In the two runs shown here, aluminium resists uniform compression about as the real metal does, but it is far too stiff in shear. PBE puts the shear constant $C_{44}$ 38.3 % above the measured value and PBEsol 55.0 % above. Temperature explains only part of this, and the rest may lie in the k mesh and smearing, which were not varied, rather than in the functionals.

## What was measured

The reference constants appear in "Determining elastic anisotropy of textured polycrystals using resonant ultrasound spectroscopy" (2021, doi:10.1007/s10853-021-05827-z). That study measured extruded commercial aluminium. The single-crystal constants below are its averages of five earlier room-temperature measurements, used as input to a polycrystal model.

| quantity, as the paper describes it | measured | unit | conditions | method | source |
| --- | --- | --- | --- | --- | --- |
| elastic constant: C11 single crystal, average of five literature measurements | 107 | GPa | room temperature | literature measurements | earlier work, as cited there |
| elastic constant: C12 single crystal, average of five literature measurements | 61 | GPa | room temperature | literature measurements | earlier work, as cited there |
| elastic constant: C44 single crystal, average of five literature measurements | 28 | GPa | room temperature | literature measurements | earlier work, as cited there |

## Plan

A cubic crystal has three independent elastic constants. They can be recast as a bulk modulus, $(C_{11}+2C_{12})/3$, and two shear stiffnesses, $C_{44}$ and $(C_{11}-C_{12})/2$. Semilocal functionals normally suffice for a simple metal, at low cost. PBE was the baseline. PBEsol, which usually gives shorter bonds, shows how much the answer depends on the equilibrium volume. LDA and r2SCAN elastic runs were also planned but did not finish in time.

VASP first relaxes the cell, then strains it and reads the constants from the stresses. In the PBEsol input, `GGA = PS` selects the functional, `ISIF = 3` frees the cell, and `IBRION = 6` with `NFREE = 2` applies the strains in both directions. The $30\times30\times30$ mesh and `SIGMA = 0.2` matter because aluminium is a metal. The results stand under `TOTAL ELASTIC MODULI`, in kBar; dividing by ten gives GPa. `XX`–`XX` is $C_{11}$, `XX`–`YY` is $C_{12}$ and `XY`–`XY` is $C_{44}$.

Input:

```
=== INCAR.step1 ===
SYSTEM = Al
PREC     = Accurate       ! precision mode
ENCUT    = 600            ! plane-wave cutoff, eV
EDIFF    = 1E-8           ! SCF threshold, eV
ISMEAR   = 1              ! smearing method
SIGMA    = 0.2            ! smearing width, eV
LREAL    = .FALSE.        ! projectors in reciprocal space
LASPH    = .TRUE.         ! aspherical terms in the spheres
NELM     = 80             ! most SCF steps
ALGO     = Normal         ! electronic algorithm
ISIF     = 3              ! what is computed and relaxed
LWAVE    = .FALSE.        ! write WAVECAR
LCHARG   = .FALSE.        ! write CHGCAR
GGA      = PS             ! functional
KPAR     = 2
IBRION   = 2              ! ionic algorithm
NSW      = 40             ! ionic steps
EDIFFG   = -0.002         ! ionic threshold
=== INCAR.step2 ===
SYSTEM = Al
PREC     = Accurate       ! precision mode
ENCUT    = 600            ! plane-wave cutoff, eV
EDIFF    = 1E-8           ! SCF threshold, eV
ISMEAR   = 1              ! smearing method
SIGMA    = 0.2            ! smearing width, eV
LREAL    = .FALSE.        ! projectors in reciprocal space
LASPH    = .TRUE.         ! aspherical terms in the spheres
NELM     = 80             ! most SCF steps
ALGO     = Normal         ! electronic algorithm
ISIF     = 3              ! what is computed and relaxed
LWAVE    = .FALSE.        ! write WAVECAR
LCHARG   = .FALSE.        ! write CHGCAR
GGA      = PS             ! functional
KPAR     = 2
IBRION   = 6              ! ionic algorithm
NFREE    = 2
POTIM    = 0.015          ! step
NSW      = 1              ! ionic steps
=== KPOINTS ===
Automatic mesh
0
G
  30 30 30
  0 0 0
=== POSCAR at the start ===
Al
1.0
    0.0000000000      2.0078218401      2.0078218401
    2.0078218401      0.0000000000      2.0078218401
    2.0078218401      2.0078218401      0.0000000000
  Al
     1
Direct
     0.0000000000000000    0.0000000000000000    0.0000000000000000
=== PAW datasets ===
Al (PBE set)
```

Command:

```
cp INCAR.step1 INCAR
mpirun -np 2 vasp_std > vasp.out
cp CONTCAR POSCAR
cp INCAR.step2 INCAR
mpirun -np 2 vasp_std > vasp.out
```

What it prints ([...] marks what is left out):

```
--- OSZICAR ---
[last line of the first step]
   1 F= -.40926935E+01 E0= -.40928049E+01  d E =-.409269E+01
--- OUTCAR ---
The static configuration has the point symmetry O_h .
 Subroutine INISYM returns: Found 48 space group operations
 Found    752 irreducible k-points:
   k-points           NKPTS =    752   k-points in BZ     NKDIM =    752   number of bands    NBANDS=      5
[...]
 TOTAL ELASTIC MODULI (kBar)
 Direction    XX          YY          ZZ          XY          YZ          ZX
 XX        1251.9189    611.2761    611.2761      0.0000     -0.0000     -0.0000
 YY         611.2761   1251.9189    611.2761     -0.0000      0.0000      0.0000
 ZZ         611.2761    611.2761   1251.9189     -0.0000      0.0000     -0.0000
 XY           0.0000     -0.0000     -0.0000    434.1081      0.0000      0.0000
 YZ          -0.0000      0.0000      0.0000      0.0000    434.1081      0.0000
 ZX          -0.0000      0.0000     -0.0000      0.0000      0.0000    434.1081
[...]
```

Time: 7.3 min of wall time (14 min of CPU time) on 2 MPI ranks of Intel Xeon 6975P-C (Granite Rapids), shared host; peak memory 1.2 GiB.

The PBE run changes only the functional and the starting cell. Its first step ends after two ionic steps, since that cell was already relaxed.

The input, as changes against the previous one (- removed, + added):

```diff
-INCAR.step1: GGA = PS
+INCAR.step1: GGA = PE
-INCAR.step2: GGA = PS
+INCAR.step2: GGA = PE
-POSCAR: 0.00000 2.00782 2.00782
-POSCAR: 2.00782 0.00000 2.00782
-POSCAR: 2.00782 2.00782 0.00000
+POSCAR: 0.00000 2.01964 2.01964
+POSCAR: 2.01964 0.00000 2.01964
+POSCAR: 2.01964 2.01964 0.00000
```

Run as:

```
cp INCAR.step1 INCAR
mpirun -np 2 vasp_std > vasp.out
cp CONTCAR POSCAR
cp INCAR.step2 INCAR
mpirun -np 2 vasp_std > vasp.out
```

Printed output ([...] marks what is left out):

```
--- OSZICAR ---
[last line of the first step]
   2 F= -.37464235E+01 E0= -.37465375E+01  d E =-.295236E-06
--- OUTCAR ---
The static configuration has the point symmetry O_h .
 Subroutine INISYM returns: Found 48 space group operations
 Found    752 irreducible k-points:
   k-points           NKPTS =    752   k-points in BZ     NKDIM =    752   number of bands    NBANDS=      5
[...]
 TOTAL ELASTIC MODULI (kBar)
 Direction    XX          YY          ZZ          XY          YZ          ZX
 XX        1182.1910    577.7505    577.7505     -0.0000     -0.0000     -0.0000
 YY         577.7505   1182.1910    577.7505      0.0000     -0.0000     -0.0000
 ZZ         577.7505    577.7505   1182.1910     -0.0000      0.0000     -0.0000
 XY          -0.0000      0.0000     -0.0000    387.3682     -0.0000      0.0000
 YZ          -0.0000     -0.0000      0.0000     -0.0000    387.3682      0.0000
 ZX          -0.0000     -0.0000     -0.0000      0.0000      0.0000    387.3682
[...]
```

It took 8.9 min of wall time (18 min of CPU time) on 2 MPI ranks of Intel Xeon 6975P-C (Granite Rapids), shared host; peak memory 1.3 GiB.

## Comparison

The two CPU times are too close to separate the functionals by cost.

| quantity | unit | measured | PBE: value, miss | PBEsol: value, miss |
| --- | --- | --- | --- | --- |
| Elastic constant C11 | GPa | 107 | 118.2, +11.2 (+10.5 %) | 125.2, +18.2 (+17.0 %) |
| Elastic constant C12 | GPa | 61 | 57.8, −3.2 (−5.3 %) | 61.1, +0.1 (+0.2 %) |
| Elastic constant C44 | GPa | 28 | 38.7, +10.7 (+38.3 %) | 43.4, +15.4 (+55.0 %) |
| CPU time of the runs behind the values | min |  | 18 (Xeon 6975P) | 14 (Xeon 6975P) |

PBEsol's near-perfect $C_{12}$ is a cancellation. $C_{12}$ equals the bulk modulus minus one third of $C_{11}-C_{12}$, and PBEsol overestimates both terms by about 6 GPa.

The bulk modulus is 77.92 GPa in PBE and 82.48 GPa in PBEsol, against about 76 GPa from the cited constants. The difference $C_{11}-C_{12}$, by contrast, is 60.4 and 64.1 GPa instead of 46. Because both shear stiffnesses are too high, the anisotropy ratio $2C_{44}/(C_{11}-C_{12})$ suffers less: about 1.3 and 1.4, against a cited 1.22.

## Where the excess comes from

The reference values are an unlikely culprit. The paper's own resonance fit with the correct texture axis gives polycrystal shear constants of 27.4 and 25.9 GPa, and its pulse-echo checks lie slightly lower. A polycrystal's shear stiffness must fall between the two single-crystal ones. The cited constants allow 23 to 28 GPa, whereas PBE would require at least 30. The same fit gives a bulk modulus of 76.4 GPa; fits with the wrong symmetry or axis range from 64.9 to 77 GPa and match the resonances less well.

The paper's polycrystal model, fed with the cited constants, misses some measured values by several per cent. The authors consider whether tabulated constants suit this alloy, along with texture and model flaws, and in their conclusions point to handling of the soft samples. Discrepancies of several per cent are far smaller than the misses in $C_{44}$ here.

The calculations describe static nuclei, so they should lie above room-temperature data. Recalled handbook values near absolute zero are about 114, 62 and 32 GPa for $C_{11}$, $C_{12}$ and $C_{44}$. Against these, PBE's $C_{11}$ is only some 4 % high, and the two bulk moduli fall on either side of the cold value of roughly 79 GPa. Yet $C_{44}$ remains about a fifth too high in PBE and over a third in PBEsol. Zero-point motion might account for a few per cent more.

Cell size helps to explain the gap between the functionals. PBEsol relaxes to 4.016 Å and PBE to 4.039 Å, and a denser metal is generally stiffer. The recalled low-temperature lattice constant is 4.03 Å, and zero-point motion, which the calculations leave out, accounts for roughly 0.01 Å of it. Neither computed cell is therefore clearly too small, and the shear excess over experiment needs another cause.

## The open doubt

PBE usually gives aluminium a $C_{44}$ in the low to middle thirties, as recalled, so 38.7 GPa may be a fault of the run. Shear moves the Fermi surface relative to the zone boundaries, and the resulting small energy changes are sensitive to mesh and smearing; uniform compression is more forgiving. That would fit the pattern seen here, but the printed outputs cannot prove it. Until PBE elastic constants are followed through denser meshes and narrower smearing, it remains uncertain how much of the shear error belongs to the functional at all.
